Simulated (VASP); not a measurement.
# LaPdO3 (LaPdO3 (Pnma)) (Pnma) in VASP: single point with r2SCAN

Aim: the single point of LaPdO3 (LaPdO3 (Pnma)) with r2SCAN.

Everything below comes from runs of VASP 6.6.1. Logs are shortened: lines on timing, memory, paths and dates and some standing lists are left out, and cuts for length are marked.

### Step 1. The cell of the first run

The structure is orthorhombic, space group Pnma (No. 62). Conventional cell: a = 5.913 Å, b = 7.824 Å, c = 5.625 Å, α = 90.00°, β = 90.00°, γ = 90.00°. La (site symmetry m) has 8 O at 2.41 to 2.76 Å within 3.2 Å. Within 2.7 Å of Pd (site symmetry -1) lie 6 O at 2.05 to 2.12 Å. O (site symmetry 1) has 2 Pd at 2.11 to 2.12 Å and 3 La at 2.45 to 2.76 Å within 2.8 Å. Within 2.7 Å of O (site symmetry m) lie 2 Pd at 2.05 Å and 2 La at 2.41 to 2.48 Å.

### Step 2. Single point, r2SCAN

Input file POSCAR:

```
LaPdO3
1.0
    5.9132721214      0.0000000000      0.0000000000
    0.0000000000      7.8238855826      0.0000000000
    0.0000000000      0.0000000000      5.6245233808
La Pd O
4 4 12
Direct
    0.4368867441      0.7500000000      0.5166429771
    0.0631132559      0.2500000000      0.0166429771
    0.9368867441      0.7500000000      0.9833570229
    0.5631132559      0.2500000000      0.4833570229
    0.5000000000      0.5000000000      0.0000000000
    0.0000000000      0.5000000000      0.5000000000
    0.0000000000      0.0000000000      0.5000000000
    0.5000000000      0.0000000000      0.0000000000
    0.7968637231      0.4515768085      0.1994519916
    0.7031362769      0.5484231915      0.6994519916
    0.2968637231      0.0484231915      0.3005480084
    0.2031362769      0.9515768085      0.8005480084
    0.2031362769      0.5484231915      0.8005480084
    0.2968637231      0.4515768085      0.3005480084
    0.7031362769      0.9515768085      0.6994519916
    0.7968637231      0.0484231915      0.1994519916
    0.9669429711      0.2500000000      0.6011425067
    0.5330570289      0.7500000000      0.1011425067
    0.4669429711      0.2500000000      0.8988574933
    0.0330570289      0.7500000000      0.3988574933
```

Input file INCAR.step1:

```
SYSTEM = LaPdO3
  PREC = Accurate
  ENCUT = 520
  ISMEAR = -1
  SIGMA = 0.05
  LREAL = Auto
  LASPH = .True.
  NELM = 60
  NBANDS = 94
  GGA = PE
  ALGO = Normal
  EDIFF = 1E-4
  LWAVE = .True.
  LCHARG = .False.
  KPAR = 4
```

Input file INCAR.step2:

```
SYSTEM = LaPdO3
  PREC = Accurate
  ENCUT = 520
  EDIFF = 1E-6
  ISMEAR = -1
  SIGMA = 0.05
  LREAL = Auto
  LASPH = .True.
  NELM = 60
  ALGO = Normal
  ISIF = 2
  LWAVE = .False.
  LCHARG = .False.
  METAGGA = R2SCAN
  LMIXTAU = .True.
  NBANDS = 94
  ISTART = 1
  KPAR = 4
```

Input file KPOINTS:

```
Automatic mesh
0
Gamma
  7 5 7
  0 0 0
```

Potentials or basis: VASP PAW PBE potentials, release 64 (La, Pd, O).

Run with:

```
cat potpaw_PBE.64/La/POTCAR potpaw_PBE.64/Pd/POTCAR potpaw_PBE.64/O/POTCAR > POTCAR
cp INCAR.step1 INCAR
mpirun -np 4 vasp_std > vasp.out
cp INCAR.step2 INCAR
mpirun -np 4 vasp_std > vasp.out
```

OUTCAR:

```text
SYSTEM = LaPdO3
   PREC = Accurate
   ENCUT = 520
   EDIFF = 1E-6
   ISMEAR = -1
   LREAL = Auto
   LASPH = .True.
   NELM = 60
   ISIF = 2
   METAGGA = R2SCAN
   ISTART = 1

 ion  position               nearest neighbor table
   1  0.437  0.750  0.517-  18 2.41  15 2.45  10 2.45  20 2.48  13 2.64  12 2.64  14 2.76  11 2.76
                             6 3.24   7 3.24   5 3.37   8 3.37   5 3.52   8 3.52
   2  0.063  0.250  0.017-  17 2.41  16 2.45   9 2.45  19 2.48  14 2.64  11 2.64  12 2.76  13 2.76
                             5 3.24   8 3.24   7 3.37   6 3.37   6 3.52   7 3.52
   3  0.937  0.750  0.983-  20 2.41  13 2.45  12 2.45  18 2.48  10 2.64  15 2.64   9 2.76  16 2.76
                             5 3.24   8 3.24   7 3.37   6 3.37   6 3.52   7 3.52
   4  0.563  0.250  0.483-  19 2.41  14 2.45  11 2.45  17 2.48   9 2.64  16 2.64  15 2.76  10 2.76
                             6 3.24   7 3.24   5 3.37   8 3.37   5 3.52   8 3.52
   5  0.500  0.500  0.000-  18 2.05  19 2.05  10 2.11  14 2.11  13 2.12   9 2.12   2 3.24   3 3.24
                             1 3.37   4 3.37   1 3.52   4 3.52
   6  0.000  0.500  0.500-  17 2.05  20 2.05   9 2.11  13 2.11  10 2.12  14 2.12   1 3.24   4 3.24
                             3 3.37   2 3.37   2 3.52   3 3.52
   7  0.000  0.000  0.500-  17 2.05  20 2.05  12 2.11  16 2.11  15 2.12  11 2.12   1 3.24   4 3.24
                             3 3.37   2 3.37   2 3.52   3 3.52
   8  0.500  0.000  0.000-  18 2.05  19 2.05  11 2.11  15 2.11  12 2.12  16 2.12   2 3.24   3 3.24
                             1 3.37   4 3.37   1 3.52   4 3.52
   9  0.797  0.452  0.199-   6 2.11   5 2.12   2 2.45   4 2.64   3 2.76
  10  0.703  0.548  0.699-   5 2.11   6 2.12   1 2.45   3 2.64   4 2.76
  11  0.297  0.048  0.301-   8 2.11   7 2.12   4 2.45   2 2.64   1 2.76
  12  0.203  0.952  0.801-   7 2.11   8 2.12   3 2.45   1 2.64   2 2.76
  13  0.203  0.548  0.801-   6 2.11   5 2.12   3 2.45   1 2.64   2 2.76
  14  0.297  0.452  0.301-   5 2.11   6 2.12   4 2.45   2 2.64   1 2.76
  15  0.703  0.952  0.699-   8 2.11   7 2.12   1 2.45   3 2.64   4 2.76
  16  0.797  0.048  0.199-   7 2.11   8 2.12   2 2.45   4 2.64   3 2.76
  17  0.967  0.250  0.601-   6 2.05   7 2.05   2 2.41   4 2.48
  18  0.533  0.750  0.101-   5 2.05   8 2.05   1 2.41   3 2.48
  19  0.467  0.250  0.899-   5 2.05   8 2.05   4 2.41   2 2.48
  20  0.033  0.750  0.399-   6 2.05   7 2.05   3 2.41   1 2.48

  LATTYP: Found a simple orthorhombic cell.
 ALAT       =     5.6245233808
 B/A-ratio  =     1.0513374594
 C/A-ratio  =     1.3910308577

  Lattice vectors:

 A1 = (   0.0000000000,   0.0000000000,   5.6245233808)
 A2 = (   5.9132721214,   0.0000000000,   0.0000000000)
 A3 = (   0.0000000000,   7.8238855826,   0.0000000000)

Analysis of symmetry for initial positions (statically):
=====================================================================
 Subroutine PRICEL returns:
 Original cell was already a primitive cell.
[... 172 lines left out ...]
   NUPDOWN=      -1.0000    fix difference up-down
   EMIN   =  10.00;   EMAX   =-10.00  energy-range for DOS
   EFERMI =   0.00;   METHOD = LEGACY
   ISMEAR =    -1;   SIGMA  =   0.05  broadening in eV -4-tet -1-fermi 0-gaus
   EFERMI_NEDOS =   21; number of points for ismear=-14 and -15
   IALGO  =     38    algorithm
   IMIX   =      4    mixing-type and parameters
     AMIX     =   0.40;   BMIX     =  1.00
     AMIX_MAG =   1.60;   BMIX_MAG =  1.00
  volume/ion in A,a.u.               =      13.01        87.80
  Fermi-wavevector in a.u.,A,eV,Ry     =   1.380398  2.608574 25.925885  1.905499
  Thomas-Fermi vector in A             =   2.505279
   LORBIT       =      0    0 simple, 1 ext, 2 COOP (PROOUT), +10 PAW based schemes
   METAGGA = R2SCAN    functional components
   LHFCALC =     F    Hartree Fock is set to
   AEXX    =    0.0000 exact exchange contribution
   IVDW    =     0    specifies the selected vdW correction
   LEPSILON=     F    determine dielectric tensor
   LRPA    =     F    only Hartree local field effects (RPA)
 non-spin polarized calculation
  energy-cutoff  :      520.00
  volume of cell :      260.22
 maximum number of plane-waves:      7034
 NGX is ok and might be reduce to    48
   NGX = 21   NGY = 29   NGZ = 21

 number of electron     156.0000036 magnetization

 Free energy of the ion-electron system (eV)
  ---------------------------------------------------
  ext. energy  EPLUGINS =         0.00000000
  ---------------------------------------------------
  free energy    TOTEN  =      -326.25177957 eV

  energy without entropy =     -326.20208398  energy(sigma->0) =     -326.22693178

 E-fermi :   7.7855     XC(G=0): -12.1616

 val. band max:        7.7853442206   @ k =   0.1429   0.0000   0.4286
 cond. band min:       7.7916227960   @ k =   0.2857   0.0000   0.4286
 fundamental gap:      0.0062785754
 Fermi energy:         7.7854633144

 k-point     1 :       0.0000    0.0000    0.0000
  band No.  band energies     occupation
      1     -24.7494      2.00000
      2     -24.6907      2.00000
      3     -24.6448      2.00000
      4     -24.6032      2.00000
      5     -12.3547      2.00000
      6     -12.2359      2.00000
[... 2221 lines left out ...]
     89      11.7867      0.00000
     90      11.7971      0.00000

 [... further k-points ...]

 [bands above 90 left out]

------------------------ aborting loop because EDIFF is reached ----------------------------------------

  FORCE on cell =-STRESS in cart. coord.  units (eV):
  Direction    XX          YY          ZZ          XY          YZ          ZX
  --------------------------------------------------------------------------------------
  -------------------------------------------------------------------------------------
  Total       -0.1427307     -0.0034608     -0.1651292      0.0000000      0.0000000     -0.0000000
  in kB       -0.8788035     -0.0213083     -1.0167128      0.0000000      0.0000000     -0.0000000
  external PRESSURE =      -0.6389415 kB  Pullay stress =       0.0000000 kB

 VOLUME and BASIS-vectors are now :
 -----------------------------------------------------------------------------
  energy-cutoff  :      520.00
  volume of cell :      260.22
      direct lattice vectors                 reciprocal lattice vectors
     5.913272121  0.000000000  0.000000000     0.169111108  0.000000000  0.000000000
     0.000000000  7.823885583  0.000000000     0.000000000  0.127813730  0.000000000
     0.000000000  0.000000000  5.624523381     0.000000000  0.000000000  0.177792843

 POSITION                                       TOTAL-FORCE (eV/Angst)
 -----------------------------------------------------------------------------------
      2.58343      5.86791      2.90587        -0.000345     -0.000000     -0.009531
      0.37321      1.95597      0.09361         0.000345     -0.000000     -0.009531
      5.54007      5.86791      5.53091        -0.000345     -0.000000      0.009531
      3.32984      1.95597      2.71865         0.000345     -0.000000      0.009531
      2.95664      3.91194      0.00000         0.000000     -0.000000      0.000000
      0.00000      3.91194      2.81226         0.000000     -0.000000      0.000000
[... 12 lines left out ...]
      2.76116      1.95597      5.05564        -0.021103     -0.000000     -0.037060
      0.19548      5.86791      2.24338         0.021103     -0.000000     -0.037060
 -----------------------------------------------------------------------------------
    total drift:                               -0.000000     -0.000000     -0.000000

  FREE ENERGIE OF THE ION-ELECTRON SYSTEM (eV)
  ---------------------------------------------------
  free  energy   TOTEN  =      -326.2517795749 eV

  energy  without entropy=     -326.2020839819  energy(sigma->0) =     -326.22693178
```

OUTCAR.step1:

```text
SYSTEM = LaPdO3
   PREC = Accurate
   ENCUT = 520
   ISMEAR = -1
   LREAL = Auto
   LASPH = .True.
[... 2526 lines left out ...]
      0.00000      3.91194      2.81226         0.000000      0.000000      0.000000
[... 12 lines left out ...]
      2.76116      1.95597      5.05564        -0.080026      0.000000     -0.164788
      0.19548      5.86791      2.24338         0.080026      0.000000     -0.164788
 -----------------------------------------------------------------------------------
    total drift:                               -0.000000     -0.000000     -0.000000

  FREE ENERGIE OF THE ION-ELECTRON SYSTEM (eV)
  ---------------------------------------------------
  free  energy   TOTEN  =      -139.0746123177 eV

  energy  without entropy=     -139.0135890094  energy(sigma->0) =     -139.04410066
```

Wall time 44 min (4 MPI ranks of Intel Xeon 6975P-C (Granite Rapids), shared host); peak memory 0.89 GiB.

Results:

```
Free energy            : -326.2518 eV
Pressure               : -0.1 GPa
Largest force          : 0.043 eV/Å
Band gap on the k mesh : zero (band 78 reaches 8.28 eV, above the bottom of band 79 at 7.57 eV)
```

Forces on the atoms (eV/Å):
```
La   0.000  0.000 -0.010
La   0.000  0.000 -0.010
La   0.000  0.000  0.010
La   0.000  0.000  0.010
Pd   0.000  0.000  0.000
Pd   0.000  0.000  0.000
Pd   0.000  0.000  0.000
Pd   0.000  0.000  0.000
O    0.013 -0.024 -0.014
O   -0.013  0.024 -0.014
O    0.013  0.024  0.014
O   -0.013 -0.024  0.014
O   -0.013  0.024  0.014
O    0.013 -0.024  0.014
O   -0.013 -0.024 -0.014
O    0.013  0.024 -0.014
O   -0.021  0.000  0.037
O    0.021  0.000  0.037
O   -0.021  0.000 -0.037
O    0.021  0.000 -0.037
```

Stress tensor (GPa, compression positive):
```
-0.09  0.00  0.00
 0.00  0.00  0.00
 0.00  0.00 -0.10
```

Caveat: the PAW data sets were made with another functional, which shifts forces and pressure a little; spin-orbit coupling is left out, which moves the levels of the heavy elements.
